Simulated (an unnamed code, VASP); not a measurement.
**Ba2SnS4 (P2_1/c): VASP beside the unnamed code**

Wanted: the spread between two codes on one cell, functional and k mesh. The structure shown is the start of the unnamed-code relaxation below; VASP solves that cell, so the two are compared at the walk's first step.

Program: the unnamed code. Level of theory: plane waves, with VASP 6.6.1 beside it; r2SCAN. Results are calculated unless marked as measured.

## (1) Set-up

Symmetry: P2_1/c, No. 14, monoclinic system. The conventional cell has a = 8.587 Å, b = 8.650 Å, c = 12.127 Å, α = 90.00°, β = 112.79°, γ = 90.00°. Ba has 8 S at 3.12 to 3.84 Å nearest. Ba has 8 S at 3.12 to 3.72 Å nearest. Nearest to Sn lie 4 S at 2.37 to 2.41 Å. Nearest to S lie 1 Sn at 2.41 Å and 4 Ba at 3.25 to 3.44 Å. Nearest to S lie 1 Sn at 2.39 Å and 4 Ba at 3.12 to 3.43 Å. Nearest to S lie 1 Sn at 2.37 Å and 4 Ba at 3.38 to 3.84 Å. Farther neighbours and most contacts between anions are not listed.

## (2) the unnamed code: relaxation, r2SCAN

The unnamed code runs on its default PAW (the set named soft_2) files.

The two programs are compared at the cell with which this relaxation starts, whose forces are those of its first step.

The input, input.yaml:

```yaml
crystal:
  lattice:
    - [8.586803, 0.0, 0.0]
    - [0.0, 8.6502396, 0.0]
    - [-4.6972057, 0.0, 11.1798721]
  atoms:
    - { symbol: Ba, position: [0.04125016, 0.80733271, 0.35006621] }
    - { symbol: Ba, position: [0.95874984, 0.30733271, 0.14993379] }
    - { symbol: Ba, position: [0.95874984, 0.19266729, 0.64993379] }
    - { symbol: Ba, position: [0.04125016, 0.69266729, 0.85006621] }
    - { symbol: Ba, position: [0.42526763, 0.87659668, 0.16497468] }
    - { symbol: Ba, position: [0.57473237, 0.37659668, 0.33502532] }
    - { symbol: Ba, position: [0.57473237, 0.12340332, 0.83502532] }
    - { symbol: Ba, position: [0.42526763, 0.62340332, 0.66497468] }
    - { symbol: Sn, position: [0.70012533, 0.81180118, 0.509494] }
    - { symbol: Sn, position: [0.29987467, 0.31180118, 0.990506] }
    - { symbol: Sn, position: [0.29987467, 0.18819882, 0.490506] }
    - { symbol: Sn, position: [0.70012533, 0.68819882, 0.009494] }
    - { symbol: S, position: [0.24681266, 0.98541414, 0.60753476] }
    - { symbol: S, position: [0.75318734, 0.48541414, 0.89246524] }
    - { symbol: S, position: [0.75318734, 0.01458586, 0.39246524] }
    - { symbol: S, position: [0.24681266, 0.51458586, 0.10753476] }
    - { symbol: S, position: [0.73029726, 0.89791332, 0.70428834] }
    - { symbol: S, position: [0.26970274, 0.39791332, 0.79571166] }
    - { symbol: S, position: [0.26970274, 0.10208668, 0.29571166] }
    - { symbol: S, position: [0.73029726, 0.60208668, 0.20428834] }
    - { symbol: S, position: [0.91156141, 0.88168204, 0.05400689] }
    - { symbol: S, position: [0.08843859, 0.38168204, 0.44599311] }
    - { symbol: S, position: [0.08843859, 0.11831796, 0.94599311] }
    - { symbol: S, position: [0.91156141, 0.61831796, 0.55400689] }
    - { symbol: S, position: [0.42893348, 0.80644163, 0.90255456] }
    - { symbol: S, position: [0.57106652, 0.30644163, 0.59744544] }
    - { symbol: S, position: [0.57106652, 0.19355837, 0.09744544] }
    - { symbol: S, position: [0.42893348, 0.69355837, 0.40255456] }
basis:
  ecutwfc: 500
  xc_grid: 2
hamiltonian:
  xc: r2scan
kpoints:
  mp_grid: { grid: [4, 3, 3] }
scf:
  occupations: { method: fermi_dirac, width: 0.01 }
  max_iter: 150
output:
  forces: true
  stress: true
relax:
  f_tol: 0.01
  max_steps: 60
  cell: {}
checkpoint:
  write: "../r2scan.run"
  compress: false
  write_wavefunctions: false
  write_every: 100000
```

The run is started by

```bash
> dft run input.yaml --threads 4 --pin off --max-ram 5652MiB --backend cpu --events-out ev --progress --plain --runs-dir out
```

Numbers of over 12 decimals in the logs are rounded to 6 here.

The log of the run:

```text
Engine: dft, aarch64-unknown-linux-gnu
Pseudopotentials: kind: paw
Pseudopotential: Ba, paw, valence charge 10, recommended cutoff 500 eV (meta_gga), Ba.paw
Pseudopotential: Sn, paw, valence charge 14, recommended cutoff 500 eV (meta_gga), Sn.paw
Pseudopotential: S, paw, valence charge 6, recommended cutoff 500 eV (meta_gga), S.paw
Functional definition: r2SCAN
  parameter k0 = 0.174
  parameter k1 = 0.065
  parameter a1 = 4.9479
  exchange = r2scan_x(k0 = k0, k1 = k1, a1 = a1)
  correlation = r2scan_c
Crystal: 28 atoms, lattice volume = 830.417 Å³
Basis set: ecut = 500 eV, 21087 PW (Γ), exchange–correlation on 128×128×180 points (8 copies of the dense FFT grid, shifted against one another)
Bands: 144, of which v1, the nominal top of the filled ones, is band 116 counted from 1 (115 counted from 0)
Symmetry: 4 space group operations
Space group: P21/c (ITA 14), of the structure as read, at distance tolerance 9.4e-5 Å
k-points: 14 of 36
Non-local potential: Ba, projectors of the file, l = 0: 3, l = 1: 2, l = 2: 2, l = 3: 2
Non-local potential: Sn, projectors of the file, l = 0: 2, l = 1: 2, l = 2: 2, l = 3: 2
Non-local potential: S, projectors of the file, l = 0: 2, l = 1: 2, l = 2: 2
PAW form: soft (Blöchl's): semilocal exchange-correlation on the pseudo side does not see the compensation charge
PAW frozen core: Ba, regenerated for the run's functional (the file was generated under x = pbe(κ = 0.804, μ = 0.219515), c = pbe(β = 0.066725))
PAW frozen core: Sn, regenerated for the run's functional (the file was generated under x = pbe(κ = 0.804, μ = 0.219515), c = pbe(β = 0.066725))
PAW frozen core: S, regenerated for the run's functional (the file was generated under x = pbe(κ = 0.804, μ = 0.219515), c = pbe(β = 0.066725))
PAW one-centre angular grid: Ba, 302 points (default); XC on 160 Gauss nodes
PAW one-centre angular grid: Sn, 590 points (default); XC on 249 of its mesh's 2787 points in the sphere
PAW one-centre angular grid: S, 302 points (default); XC on 160 Gauss nodes
Initial density: superposition of atomic densities (neutral atoms: chi_scale 0, normalization atom), corrected by the library's trained network
Initial wavefunctions: pseudopotential atomic-orbital guess
Functional: x = r2scan, c = r2scan; τ floored in thin density (d = 2e-4 eV/Å³)
SCF iter   1: F=—  HF=-86410.019265 eV  |F-HF|=—  |Δ(HF+E_count)|=         —  Δρ=4.76e-3  dr2=1.49e-1  dr2_τ=1.32e-1  ethr=1.77e-3  ⟨swp⟩=8.2  Hψ=9934  notcnv=0  defer=162
preconditioner: auto → Resta (q_TF=auto, 2.206 Å⁻¹)  ε∞=3.4  [insulator: Δε(μ)=2.452 eV  Ē_g=11.133 eV  σ=0.010 eV  W_gap=1.00  n_scr=146 (ndim 8)  ℏωp=17.1 eV  f_vac=0.014  D(μ)=0.00/eV (n_scr^D=0)  ε∞_Penn≈3.4]
SCF iter   2: F=—  HF=-86410.440113 eV  |F-HF|=—  |Δ(HF+E_count)|=   4.21e-1  Δρ=2.46e-3  dr2=4.45e-2  dr2_τ=1.59e-3  ethr=6.44e-5  ⟨swp⟩=3.0  Hψ=4071  notcnv=0  defer=329
SCF iter   3: F=—  HF=-86410.434735 eV  |F-HF|=—  |Δ(HF+E_count)|=   5.38e-3  Δρ=6.23e-4  dr2=2.84e-3  dr2_τ=1.56e-4  ethr=1.92e-5  ⟨swp⟩=3.0  Hψ=3437  notcnv=0  defer=189
automatic band count: iteration 3 solves 134 bands in place of 144: the levels show a gap, and the empty bands left out lie too high to hold charge; the band table lists the bands solved (type scf.n_extra_bands for more)
SCF iter   4: F=—  HF=-86410.434156 eV  |F-HF|=—  |Δ(HF+E_count)|=   5.80e-4  Δρ=1.64e-4  dr2=2.06e-4  dr2_τ=1.22e-5  ethr=1.23e-6  ⟨swp⟩=2.0  Hψ=3262  notcnv=0  defer=189
SCF iter   5: F=—  HF=-86410.434256 eV  |F-HF|=—  |Δ(HF+E_count)|=   1.01e-4  Δρ=4.24e-5  dr2=1.65e-5  dr2_τ=9.49e-7  ethr=8.89e-8  ⟨swp⟩=2.0  Hψ=3199  notcnv=0  defer=189
SCF iter   6: F=—  HF=-86410.434586 eV  |F-HF|=—  |Δ(HF+E_count)|=   3.30e-4  Δρ=1.32e-5  dr2=2.35e-6  dr2_τ=1.17e-7  ethr=7.11e-9  ⟨swp⟩=2.0  Hψ=3199  notcnv=0  defer=189
SCF iter   7: F=—  HF=-86410.434587 eV  |F-HF|=—  |Δ(HF+E_count)|=   8.69e-7  Δρ=3.04e-6  dr2=1.37e-7  dr2_τ=1.06e-8  ethr=1.01e-9  ⟨swp⟩=2.0  Hψ=3198  notcnv=0  defer=189
SCF iter   8: F=-86410.434587 eV  HF=-86410.434587 eV  |F-HF|=2.58e-9  |Δ(HF+E_count)|=   4.27e-8  Δρ=1.00e-6  dr2=1.30e-8  dr2_τ=6.64e-10  ethr=4.31e-11  ⟨swp⟩=5.0  Hψ=6297  notcnv=0
SCF 1 converged in 8 iterations: F = -86410.434587 eV  dr2 = 1.30e-8
  greatest PAW one-centre occupation: 0.992 electrons in one spin orbital (limit 2), on the Sn atom at site 11 (counted from 0), in its partial waves of l = 2
relax step   1: F+E_penalty+E_count = -86410.43458739 eV  Δ(F+E_penalty+E_count) = +0.000e0 eV  max|allowed force component| = 6.000e-2 eV/Å  Δτ_max = 0.0000 Å  P = -0.347 GPa  Ω = 830.417 Å³  (8 SCF iters, dr2 threshold 1.00e-7 eV, accepted)
[...]
relax step   7: F+E_penalty+E_count = -86410.45013793 eV  Δ(F+E_penalty+E_count) = -3.661e-4 eV  max|allowed force component| = 5.131e-3 eV/Å  Δτ_max = 0.0122 Å  P = +0.005 GPa  Ω = 822.045 Å³  energy of the carried Pulay correction = +6.097e-4 eV  (7 SCF iters, dr2 threshold 1.30e-8 eV, accepted)
[...]
relax step   8: F+E_penalty+E_count = -86410.44954487 eV  Δ(F+E_penalty+E_count) = +5.931e-4 eV  max|allowed force component| = 5.123e-3 eV/Å  Δτ_max = 0.0000 Å  P = +0.004 GPa  Ω = 822.045 Å³  stress off target by 9.54e-3 GPa  SCF on the basis re-selected at this cell (its energy is not comparable with the rows above)  (5 SCF iters)
basis re-selected at this cell: Δ(F+E_penalty+E_count) = +5.931e-4 eV, ΔP = -0.000 GPa vs the last step (what re-selecting the basis moved, of the pressure what is left beyond the Pulay correction that the steps carried, after the strain that the cell walked since its last selection, with what the two solves' SCF thresholds leave and, on support functions, any second-order correction that the steps lacked; it is no m [...]
SCF converged after 5 iterations
Free energy (F): -86410.449545 eV
Harris-Foulkes:  -86410.449545 eV  (|F-HF|=1.46e-11)
Internal energy: -86410.449545 eV  (E = F + TS)
E sigma→0 (E₀):  -86410.449545 eV
Fermi energy:    6.966772 eV
--- Per-component energies (eV) ---
  E_band       = -1118.924555
  E_kinetic    = 3802.943717
  E_local      = -10095.789198  (includes V_loc(G=0)·N_el)
  E_nonlocal   = 771.956557
  E_hartree    = 4607.527448
  E_xc         = -4225.472307
  E_vxc        = -3113.359606  (∫ρ·V_xc dr)
  E_paw        = -68424.796884  (= ΣΔE_a)
  E_vpaw       = -1854.869543  (= ΣTr[D̂ρ^β])
  E_aug_tail   = 0.000008  (compensation charges beyond the density's cutoff)
  E_vtau       = 155.139220  (kinetic-family band-sum trace: ∫τ·v_τ [+ j·A + Jᵃ·Aᵃ] dr)
  E_ewald      = -12848.567225
  E_core_change = 1.748339  (= ΣΔE_core)
  E_smearing   = -0.000000  (= −TS)
  E_closure    = -0.000000  (closes the sum)
  Σ components = -86410.449545   (vs F -86410.449545, Δ=0.00e0)
--- Forces (eV/Å), atoms counted from 1 ---
  atom   1  Ba     0.00202868    -0.00448694    -0.00163367
  atom   2  Ba    -0.00202868    -0.00448694     0.00163367
  atom   3  Ba    -0.00202868     0.00448694     0.00163367
  atom   4  Ba     0.00202868     0.00448694    -0.00163367
  atom   5  Ba    -0.00217919    -0.00116169    -0.00186482
  atom   6  Ba     0.00217919    -0.00116169     0.00186482
  atom   7  Ba     0.00217919     0.00116169     0.00186482
  atom   8  Ba    -0.00217919     0.00116169    -0.00186482
  atom   9  Sn    -0.00021444    -0.00452928     0.00278229
  atom  10  Sn     0.00021444    -0.00452928    -0.00278229
  atom  11  Sn     0.00021444     0.00452928    -0.00278229
  atom  12  Sn    -0.00021444     0.00452928     0.00278229
  atom  13  S     -0.00195383    -0.00142599     0.00509754
  atom  14  S      0.00195383    -0.00142599    -0.00509754
  atom  15  S      0.00195383     0.00142599    -0.00509754
  atom  16  S     -0.00195383     0.00142599     0.00509754
  atom  17  S     -0.00022772    -0.00512281     0.00416542
  atom  18  S      0.00022772    -0.00512281    -0.00416542
  atom  19  S      0.00022772     0.00512281    -0.00416542
  atom  20  S     -0.00022772     0.00512281     0.00416542
  atom  21  S     -0.00171848     0.00107730    -0.00090673
  atom  22  S      0.00171848     0.00107730     0.00090673
  atom  23  S      0.00171848    -0.00107730     0.00090673
  atom  24  S     -0.00171848    -0.00107730    -0.00090673
  atom  25  S      0.00359714     0.00425347    -0.00215492
  atom  26  S     -0.00359714     0.00425347     0.00215492
  atom  27  S     -0.00359714    -0.00425347     0.00215492
  atom  28  S      0.00359714    -0.00425347    -0.00215492
  max |Σ_I F_I| component: 1.30e-18 eV/Å
--- Stress (GPa, compression-positive) ---
        0.001450       0.000000      -0.002213
        0.000000       0.009537       0.000000
       -0.002213       0.000000       0.001722
  P = ⅓ Tr σ = 0.0042 GPa (0.042 kbar)
--- Relaxed structure (7 steps of the walk, 7 accepted, 1 SCFs on fresh bases) ---
  F+E_penalty+E_count = -86410.44954487 eV   max|allowed force component| = 5.123e-3 eV/Å   (the final SCF, on the basis selected at the relaxed cell)
  cell:  # Å, volume = 822.0449 Å³
    - [8.618157, 1.0117353094197367e-17, 0.047013]
    - [1.0192096916932717e-17, 8.558437, -2.0384193833865418e-17]
    - [-4.653147, -3.1879701419761e-17, 11.119785]
  atoms:
    - { symbol: Ba, position: [0.042966, 0.799021, 0.352621] }
    - { symbol: Ba, position: [0.957034, 0.299021, 0.147379] }
    - { symbol: Ba, position: [0.957034, 0.200979, 0.647379] }
    - { symbol: Ba, position: [0.042966, 0.700979, 0.852621] }
    - { symbol: Ba, position: [0.432095, 0.875286, 0.167264] }
    - { symbol: Ba, position: [0.567905, 0.375286, 0.332736] }
    - { symbol: Ba, position: [0.567905, 0.124714, 0.832736] }
    - { symbol: Ba, position: [0.432095, 0.624714, 0.667264] }
    - { symbol: Sn, position: [0.701627, 0.812743, 0.510733] }
    - { symbol: Sn, position: [0.298373, 0.312743, 0.989267] }
    - { symbol: Sn, position: [0.298373, 0.187257, 0.489267] }
    - { symbol: Sn, position: [0.701627, 0.687257, 0.010733] }
    - { symbol: S, position: [0.243152, 0.984361, 0.607719] }
    - { symbol: S, position: [0.756848, 0.484361, 0.892281] }
    - { symbol: S, position: [0.756848, 0.015639, 0.392281] }
    - { symbol: S, position: [0.243152, 0.515639, 0.107719] }
    - { symbol: S, position: [0.730791, 0.901345, 0.706060] }
    - { symbol: S, position: [0.269209, 0.401345, 0.793940] }
    - { symbol: S, position: [0.269209, 0.098655, 0.293940] }
    - { symbol: S, position: [0.730791, 0.598655, 0.206060] }
    - { symbol: S, position: [0.910389, 0.884105, 0.056879] }
    - { symbol: S, position: [0.089611, 0.384105, 0.443121] }
    - { symbol: S, position: [0.089611, 0.115895, 0.943121] }
    - { symbol: S, position: [0.910389, 0.615895, 0.556879] }
    - { symbol: S, position: [0.431318, 0.805021, 0.904408] }
    - { symbol: S, position: [0.568682, 0.305021, 0.595592] }
    - { symbol: S, position: [0.568682, 0.194979, 0.095592] }
    - { symbol: S, position: [0.431318, 0.694979, 0.404408] }
```

It took 7.3 min on 4 threads of Arm Neoverse V2, shared host.

(Continued in part 2 of 2.)

[Lines on the potential files, build, host, timing and source positions are cut from VASP's logs without a mark.]

[Logs are printed without paths, hosts, clocks, repeated set-up lines and the standing remarks that a program may print on its own settings, such as how far it seeks lower states.]

[Hosts, paths, dates, database ids (printed as entryN), source tags and the programs' standing remarks are cut or masked in the printed files.]

[VASP runs that did not converge can be left out without a line of their own.]
